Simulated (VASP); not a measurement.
# TaSnO3 (Pm-3m) in VASP: notebook

TaSnO3 is run at these levels: r2SCAN; tasks: single point.

Everything below comes from runs of VASP 6.6.1. Logs are shortened: lines on timing, memory, paths and dates and some standing lists are left out, and cuts for length are marked.

## Step 1: The cell of the first run

The structure is cubic, space group Pm-3m (No. 221). The conventional cell has a = 3.854 Å, b = 3.854 Å, c = 3.854 Å, α = 90.00°, β = 90.00°, γ = 90.00°. Within 2.6 Å of Ta (site symmetry m-3m) lie 6 O at 1.93 Å. Sn (site symmetry m-3m) has 12 O at 2.73 Å and 8 Ta at 3.34 Å within 3.6 Å. O (site symmetry 4/mmm) has 2 Ta at 1.93 Å within 2.6 Å.

## Step 2: Single point, r2SCAN

Contents of POSCAR:

```
TaSnO3
1.0
    3.8539589469      0.0000000000      0.0000000000
    0.0000000000      3.8539589469      0.0000000000
    0.0000000000      0.0000000000      3.8539589469
Ta Sn O
1 1 3
Direct
    0.5000000000      0.5000000000      0.5000000000
    0.0000000000      0.0000000000      0.0000000000
    0.0000000000      0.5000000000      0.5000000000
    0.5000000000      0.0000000000      0.5000000000
    0.5000000000      0.5000000000      0.0000000000
```

Contents of INCAR.step1:

```
SYSTEM = TaSnO3
PREC = Accurate
ENCUT = 520
ISMEAR = 1
SIGMA = 0.1
LREAL = .False.
LASPH = .True.
NELM = 60
NBANDS = 30
GGA = PE
ALGO = Normal
EDIFF = 1E-4
LWAVE = .True.
LCHARG = .False.
```

Contents of INCAR.step2:

```
SYSTEM = TaSnO3
PREC = Accurate
ENCUT = 520
EDIFF = 1E-7
ISMEAR = 1
SIGMA = 0.1
LREAL = .False.
LASPH = .True.
NELM = 60
ALGO = Normal
ISIF = 2
LWAVE = .False.
LCHARG = .False.
METAGGA = R2SCAN
LMIXTAU = .True.
NBANDS = 30
ISTART = 1
```

Contents of KPOINTS:

```
Automatic mesh
0
Gamma
  6 6 6
  0 0 0
```

Potentials or basis: VASP PAW PBE potentials, release 64 (Ta_pv, Sn_d, O).

Started as:

```sh
$ cat potpaw_PBE.64/Ta_pv/POTCAR potpaw_PBE.64/Sn_d/POTCAR potpaw_PBE.64/O/POTCAR > POTCAR
$ cp INCAR.step1 INCAR
$ mpirun -np 1 vasp_std > vasp.out
$ cp INCAR.step2 INCAR
$ mpirun -np 1 vasp_std > vasp.out
```

OUTCAR:

```text
SYSTEM = TaSnO3
   PREC = Accurate
   ENCUT = 520
   EDIFF = 1E-7
   ISMEAR = 1
   LREAL = .False.
   LASPH = .True.
   NELM = 60
   ISIF = 2
   METAGGA = R2SCAN
   ISTART = 1

 ion  position               nearest neighbor table
   1  0.500  0.500  0.500-   3 1.93   4 1.93   5 1.93   5 1.93   4 1.93   3 1.93   2 3.34   2 3.34
                             2 3.34   2 3.34   2 3.34   2 3.34   2 3.34   2 3.34
   2  0.000  0.000  0.000-   3 2.73   4 2.73   5 2.73   3 2.73   4 2.73   3 2.73   5 2.73   3 2.73
                             4 2.73   5 2.73   4 2.73   5 2.73   1 3.34   1 3.34   1 3.34   1 3.34
   3  0.000  0.500  0.500-   1 1.93   1 1.93   2 2.73   2 2.73   2 2.73   2 2.73
   4  0.500  0.000  0.500-   1 1.93   1 1.93   2 2.73   2 2.73   2 2.73   2 2.73
   5  0.500  0.500  0.000-   1 1.93   1 1.93   2 2.73   2 2.73   2 2.73   2 2.73

  LATTYP: Found a simple cubic cell.
 ALAT       =     3.8539589469

  Lattice vectors:

 A1 = (   3.8539589469,   0.0000000000,   0.0000000000)
 A2 = (   0.0000000000,   3.8539589469,   0.0000000000)
 A3 = (   0.0000000000,   0.0000000000,   3.8539589469)

Analysis of symmetry for initial positions (statically):
=====================================================================
 Subroutine PRICEL returns:
 Original cell was already a primitive cell.

 Routine SETGRP: Setting up the symmetry group for a
 simple cubic supercell.

 Subroutine GETGRP returns: Found 48 space group operations
 (whereof 48 operations were pure point group operations)
 out of a pool of 48 trial point group operations.

The static configuration has the point symmetry O_h .

Analysis of symmetry for dynamics (positions and initial velocities):
=====================================================================
 Subroutine PRICEL returns:
 Original cell was already a primitive cell.

 Routine SETGRP: Setting up the symmetry group for a
 simple cubic supercell.

 Subroutine GETGRP returns: Found 48 space group operations
 (whereof 48 operations were pure point group operations)
 out of a pool of 48 trial point group operations.

The dynamic configuration has the point symmetry O_h .

 Subroutine INISYM returns: Found 48 space group operations
 (whereof 48 operations are pure point group operations),
 and found     1 'primitive' translations
[... 93 lines left out ...]
   LASPH  =      T    aspherical Exc in radial PAW
   ENCUT  =  520.0 eV  38.22 Ry    6.18 a.u.   7.17  7.17  7.17*2*pi/ulx,y,z
   NELM   =     60;   NELMIN=  2; NELMDL=  0     # of ELM steps
   EDIFF  = 0.1E-06   stopping-criterion for ELM
   LREAL  =      F    real-space projection
   EDIFFG = 0.1E-05   stopping-criterion for IOM
   NSW    =      0    number of steps for IOM
   IBRION =     -1    ionic relax: 0-MD 1-quasi-New 2-CG
   NFREE  =      0    steps in history (QN), initial steepest desc. (CG)
   ISIF   =      2    stress and relaxation
   ISYM   =      2    0-nonsym 1-usesym 2-fastsym
   POTIM  = 0.5000    time-step for ionic-motion
   TEBEG  =    0.0;   TEEND  =   0.0 temperature during run
   PSTRESS=    0.0 pullay stress
   NELECT =      43.0000    total number of electrons
   NUPDOWN=      -1.0000    fix difference up-down
   EMIN   =  10.00;   EMAX   =-10.00  energy-range for DOS
   EFERMI =   0.00;   METHOD = LEGACY
   ISMEAR =     1;   SIGMA  =   0.10  broadening in eV -4-tet -1-fermi 0-gaus
   EFERMI_NEDOS =   21; number of points for ismear=-14 and -15
   IALGO  =     38    algorithm
   IMIX   =      4    mixing-type and parameters
     AMIX     =   0.40;   BMIX     =  1.00
     AMIX_MAG =   1.60;   BMIX_MAG =  1.00
  volume/ion in A,a.u.               =      11.45        77.26
  Fermi-wavevector in a.u.,A,eV,Ry     =   1.488186  2.812264 30.132792  2.214698
  Thomas-Fermi vector in A             =   2.601253
   LORBIT       =      0    0 simple, 1 ext, 2 COOP (PROOUT), +10 PAW based schemes
   METAGGA = R2SCAN    functional components
   LHFCALC =     F    Hartree Fock is set to
   AEXX    =    0.0000 exact exchange contribution
   IVDW    =     0    specifies the selected vdW correction
   LEPSILON=     F    determine dielectric tensor
   LRPA    =     F    only Hartree local field effects (RPA)
 non-spin polarized calculation
 Methfessel and Paxton  Order N= 1 SIGMA  =   0.10
  energy-cutoff  :      520.00
  volume of cell :       57.24
 maximum number of plane-waves:      1568
 NGX is ok and might be reduce to    30
   NGX = 15   NGY = 15   NGZ = 15

 number of electron      43.0000020 magnetization

 Free energy of the ion-electron system (eV)
  ---------------------------------------------------
  ext. energy  EPLUGINS =         0.00000000
  ---------------------------------------------------
  free energy    TOTEN  =      -100.48543404 eV

  energy without entropy =     -100.48068795  energy(sigma->0) =     -100.48385201

 E-fermi :   9.9515     XC(G=0): -12.9253

 val. band max:        9.9463213635   @ k =   0.3333   0.1667   0.0000
 cond. band min:       9.9757552180   @ k =   0.5000   0.1667   0.0000
 fundamental gap:      0.0294338546
 Fermi energy:         9.9515094658

 k-point     1 :       0.0000    0.0000    0.0000
  band No.  band energies     occupation
      1     -27.9650      2.00000
      2     -27.9650      2.00000
      3     -27.9650      2.00000
      4     -14.4032      2.00000
      5     -14.4032      2.00000
      6     -14.2866      2.00000
[... 649 lines left out ...]
     29      17.9273      0.00000
     30      17.9273      0.00000

------------------------ aborting loop because EDIFF is reached ----------------------------------------

  FORCE on cell =-STRESS in cart. coord.  units (eV):
  Direction    XX          YY          ZZ          XY          YZ          ZX
  --------------------------------------------------------------------------------------
  -------------------------------------------------------------------------------------
  Total       14.7734010     14.7734010     14.7734010      0.0000000     -0.0000000     -0.0000000
  in kB      413.4945740    413.4945740    413.4945740      0.0000000     -0.0000000     -0.0000000
  external PRESSURE =     413.4945740 kB  Pullay stress =       0.0000000 kB

 VOLUME and BASIS-vectors are now :
 -----------------------------------------------------------------------------
  energy-cutoff  :      520.00
  volume of cell :       57.24
      direct lattice vectors                 reciprocal lattice vectors
     3.853958947  0.000000000  0.000000000     0.259473444  0.000000000  0.000000000
     0.000000000  3.853958947  0.000000000     0.000000000  0.259473444  0.000000000
     0.000000000  0.000000000  3.853958947     0.000000000  0.000000000  0.259473444

 POSITION                                       TOTAL-FORCE (eV/Angst)
 -----------------------------------------------------------------------------------
      1.92698      1.92698      1.92698         0.000000      0.000000      0.000000
      0.00000      0.00000      0.00000         0.000000      0.000000      0.000000
      0.00000      1.92698      1.92698         0.000000      0.000000      0.000000
      1.92698      0.00000      1.92698         0.000000      0.000000      0.000000
      1.92698      1.92698      0.00000         0.000000      0.000000      0.000000
 -----------------------------------------------------------------------------------
    total drift:                                0.000000      0.000000     -0.000000

  FREE ENERGIE OF THE ION-ELECTRON SYSTEM (eV)
  ---------------------------------------------------
  free  energy   TOTEN  =      -100.4854340397 eV

  energy  without entropy=     -100.4806879472  energy(sigma->0) =     -100.48385201
```

It took 2 min on 1 thread of Intel Xeon Platinum 8488C (Sapphire Rapids), shared host; peak memory 0.19 GiB.

What came out:

* Free energy: -100.4854 eV
* Pressure: 41.3 GPa
* Band gap on the k mesh: zero (an odd number of electrons rules out a gap without spin polarisation)

Caveat: the cell stands under pressure; the PAW data sets were made with another functional, which shifts forces and pressure a little; spin-orbit coupling is left out, which moves the levels of the heavy elements; an odd number of electrons without spin polarisation forces a metal; a magnetic or distorted state may lie lower.

## Step 3: Single point, r2SCAN

This run uses another cell than the first one, of 11.68 Å³/atom.

POSCAR, as its differences from that of step 2:

```diff
@@ -2,5 +2,5 @@
 1.0
-    3.8539589469      0.0000000000      0.0000000000
-    0.0000000000      3.8539589469      0.0000000000
-    0.0000000000      0.0000000000      3.8539589469
+    3.8800000000      0.0000000000      0.0000000000
+    0.0000000000      3.8800000000      0.0000000000
+    0.0000000000      0.0000000000      3.8800000000
 Ta Sn O
```

Contents of INCAR.step1:

```
SYSTEM = TaSnO3
  ALGO = Normal
  EDIFF = 1E-4
  ENCUT = 520
  GGA = PE
  ISMEAR = 1
  LASPH = .TRUE.
  LCHARG = .FALSE.
  LREAL = .FALSE.
  LWAVE = .TRUE.
  NBANDS = 30
  NELM = 80
  PREC = Accurate
  SIGMA = 0.1
```

Contents of INCAR.step2:

```
SYSTEM = TaSnO3
  ALGO = Normal
  EDIFF = 1E-6
  ENCUT = 520
  ISIF = 2
  ISMEAR = 1
  ISTART = 1
  LASPH = .TRUE.
  LCHARG = .FALSE.
  LMIXTAU = .TRUE.
  LREAL = .FALSE.
  LWAVE = .FALSE.
  METAGGA = R2SCAN
  NBANDS = 30
  NELM = 80
  PREC = Accurate
  SIGMA = 0.1
```

Contents of KPOINTS:

```
k-points
0
G
  6 6 6
  0 0 0
```

Potentials or basis: VASP PAW PBE potentials, release 64 (Ta_pv, Sn_d, O).

Started as:

```sh
$ cat potpaw_PBE.64/Ta_pv/POTCAR potpaw_PBE.64/Sn_d/POTCAR potpaw_PBE.64/O/POTCAR > POTCAR
$ cp INCAR.step1 INCAR
$ mpirun -np 1 vasp_std > vasp.out
$ cp INCAR.step2 INCAR
$ mpirun -np 1 vasp_std > vasp.out
```

It took 1.9 min on 1 thread of Intel Xeon Platinum 8488C (Sapphire Rapids), shared host; peak memory 0.19 GiB.

Results (log left out):

- Free energy: -100.7618 eV
- Pressure: 34.1 GPa
- Band gap on the k mesh: zero (an odd number of electrons rules out a gap without spin polarisation)

Levels at points of the mesh, in eV from the Fermi level:
| k point | band 18 | band 19 | band 20 | band 21 | band 22 | band 23 | band 24 | band 25 |
| --- | --- | --- | --- | --- | --- | --- | --- | --- |
| (0.00, 0.00, 0.00) | -5.88 | -5.14 | -5.14 | -5.14 | -0.85 | -0.85 | -0.85 | 4.02 |
| (0.50, 0.00, 0.00) | -6.26 | -5.20 | -5.20 | -3.05 | -0.80 | -0.76 | 1.82 | 1.82 |
| (0.50, 0.50, 0.00) | -7.43 | -5.77 | -4.59 | -4.30 | 1.22 | 1.56 | 1.56 | 2.30 |
| (0.50, 0.50, 0.50) | -7.51 | -4.61 | -4.61 | -4.61 | 2.77 | 2.77 | 2.77 | 4.23 |

Caveat: the cell stands under pressure; the PAW data sets were made with another functional, which shifts forces and pressure a little; spin-orbit coupling is left out, which moves the levels of the heavy elements; an odd number of electrons without spin polarisation forces a metal; a magnetic or distorted state may lie lower.

## Step 4: Single point, r2SCAN

This run uses another cell than the first one, of 11.92 Å³/atom.

POSCAR, as its differences from that of step 3:

```diff
@@ -2,5 +2,5 @@
 1.0
-    3.8800000000      0.0000000000      0.0000000000
-    0.0000000000      3.8800000000      0.0000000000
-    0.0000000000      0.0000000000      3.8800000000
+    3.9056961131      0.0000000000      0.0000000000
+    0.0000000000      3.9056961131      0.0000000000
+    0.0000000000      0.0000000000      3.9056961131
 Ta Sn O
```

Contents of INCAR.step1:

```
PREC = Accurate ; ENCUT = 520
ISMEAR = 1 ; SIGMA = 0.1
LREAL = False ; LASPH = True
NELM = 60 ; NBANDS = 30
GGA = PE ; ALGO = Normal
EDIFF = 1E-4 ; LWAVE = True
LCHARG = False
```

Contents of INCAR.step2:

```
PREC = Accurate ; ENCUT = 520
EDIFF = 1E-7 ; ISMEAR = 1
SIGMA = 0.1 ; LREAL = False
LASPH = True ; NELM = 60
ALGO = Normal ; ISIF = 2
LWAVE = False ; LCHARG = False
METAGGA = R2SCAN ; LMIXTAU = True
NBANDS = 30 ; ISTART = 1
```

Contents of KPOINTS:

```
Automatic mesh
0
Gamma
  6 6 6
```

Potentials or basis: VASP PAW PBE potentials, release 64 (Ta_pv, Sn_d, O).

Started as:

```sh
$ cat potpaw_PBE.64/Ta_pv/POTCAR potpaw_PBE.64/Sn_d/POTCAR potpaw_PBE.64/O/POTCAR > POTCAR
$ cp INCAR.step1 INCAR
$ mpirun -np 1 vasp_std > vasp.out
$ cp INCAR.step2 INCAR
$ mpirun -np 1 vasp_std > vasp.out
```

OUTCAR:

```text
PREC = Accurate
   ENCUT = 520
   EDIFF = 1E-7
   ISMEAR = 1
   LREAL = False
   LASPH = True
   NELM = 60
   ISIF = 2
   METAGGA = R2SCAN
   ISTART = 1

 ion  position               nearest neighbor table
   1  0.500  0.500  0.500-   3 1.95   4 1.95   5 1.95   5 1.95   4 1.95   3 1.95   2 3.38   2 3.38
                             2 3.38   2 3.38   2 3.38   2 3.38   2 3.38   2 3.38
   2  0.000  0.000  0.000-   3 2.76   4 2.76   5 2.76   3 2.76   4 2.76   3 2.76   5 2.76   3 2.76
                             4 2.76   5 2.76   4 2.76   5 2.76   1 3.38   1 3.38   1 3.38   1 3.38
   3  0.000  0.500  0.500-   1 1.95   1 1.95   2 2.76   2 2.76   2 2.76   2 2.76
   4  0.500  0.000  0.500-   1 1.95   1 1.95   2 2.76   2 2.76   2 2.76   2 2.76
   5  0.500  0.500  0.000-   1 1.95   1 1.95   2 2.76   2 2.76   2 2.76   2 2.76

  LATTYP: Found a simple cubic cell.
 ALAT       =     3.9056961131

  Lattice vectors:

 A1 = (   3.9056961131,   0.0000000000,   0.0000000000)
 A2 = (   0.0000000000,   3.9056961131,   0.0000000000)
 A3 = (   0.0000000000,   0.0000000000,   3.9056961131)

Analysis of symmetry for initial positions (statically):
[... 178 lines left out ...]
 cond. band min:       9.4235637023   @ k =   0.5000   0.1667   0.0000
 fundamental gap:      0.0278478282
 Fermi energy:         9.3978287979

 k-point     1 :       0.0000    0.0000    0.0000
  band No.  band energies     occupation
      1     -28.5633      2.00000
      2     -28.5633      2.00000
      3     -28.5633      2.00000
      4     -14.8819      2.00000
      5     -14.8819      2.00000
      6     -14.7950      2.00000
[... 649 lines left out ...]
     29      17.1918      0.00000
     30      17.1918      0.00000

------------------------ aborting loop because EDIFF is reached ----------------------------------------

  FORCE on cell =-STRESS in cart. coord.  units (eV):
  Direction    XX          YY          ZZ          XY          YZ          ZX
  --------------------------------------------------------------------------------------
  -------------------------------------------------------------------------------------
  Total       10.2120649     10.2120649     10.2120649      0.0000000      0.0000000     -0.0000000
  in kB      274.6178742    274.6178742    274.6178742      0.0000000      0.0000000     -0.0000000
  external PRESSURE =     274.6178742 kB  Pullay stress =       0.0000000 kB

 VOLUME and BASIS-vectors are now :
 -----------------------------------------------------------------------------
  energy-cutoff  :      520.00
  volume of cell :       59.58
      direct lattice vectors                 reciprocal lattice vectors
     3.905696113  0.000000000  0.000000000     0.256036305  0.000000000  0.000000000
     0.000000000  3.905696113  0.000000000     0.000000000  0.256036305  0.000000000
     0.000000000  0.000000000  3.905696113     0.000000000  0.000000000  0.256036305

 POSITION                                       TOTAL-FORCE (eV/Angst)
 -----------------------------------------------------------------------------------
      1.95285      1.95285      1.95285         0.000000      0.000000      0.000000
      0.00000      0.00000      0.00000         0.000000      0.000000      0.000000
      0.00000      1.95285      1.95285         0.000000      0.000000      0.000000
      1.95285      0.00000      1.95285         0.000000      0.000000      0.000000
      1.95285      1.95285      0.00000         0.000000      0.000000      0.000000
 -----------------------------------------------------------------------------------
    total drift:                                0.000000      0.000000     -0.000000

  FREE ENERGIE OF THE ION-ELECTRON SYSTEM (eV)
  ---------------------------------------------------
  free  energy   TOTEN  =      -100.9877273890 eV

  energy  without entropy=     -100.9829390990  energy(sigma->0) =     -100.98613129
```

OUTCAR.step1:

```text
PREC = Accurate
   ENCUT = 520
   ISMEAR = 1
   LREAL = False
   LASPH = True
[... 887 lines left out ...]
      0.00000      0.00000      0.00000         0.000000      0.000000      0.000000
      0.00000      1.95285      1.95285         0.000000      0.000000      0.000000
      1.95285      0.00000      1.95285         0.000000      0.000000      0.000000
      1.95285      1.95285      0.00000         0.000000      0.000000      0.000000
 -----------------------------------------------------------------------------------
    total drift:                                0.000000      0.000000     -0.000000

  FREE ENERGIE OF THE ION-ELECTRON SYSTEM (eV)
  ---------------------------------------------------
  free  energy   TOTEN  =       -39.5361497068 eV

  energy  without entropy=      -39.5313810353  energy(sigma->0) =      -39.53456015
```

Run time: 2.6 min. Hardware: 1 thread of Intel Xeon Platinum 8488C (Sapphire Rapids), shared host; peak memory 0.19 GiB.

Results:

```
Free energy            : -100.9877 eV
Pressure               : 27.5 GPa
Band gap on the k mesh : zero (an odd number of electrons rules out a gap without spin polarisation)
```

Caveat: the cell stands under pressure; the PAW data sets were made with another functional, which shifts forces and pressure a little; spin-orbit coupling is left out, which moves the levels of the heavy elements; an odd number of electrons without spin polarisation forces a metal; a magnetic or distorted state may lie lower.

(Part 1 of 2 ends here.)
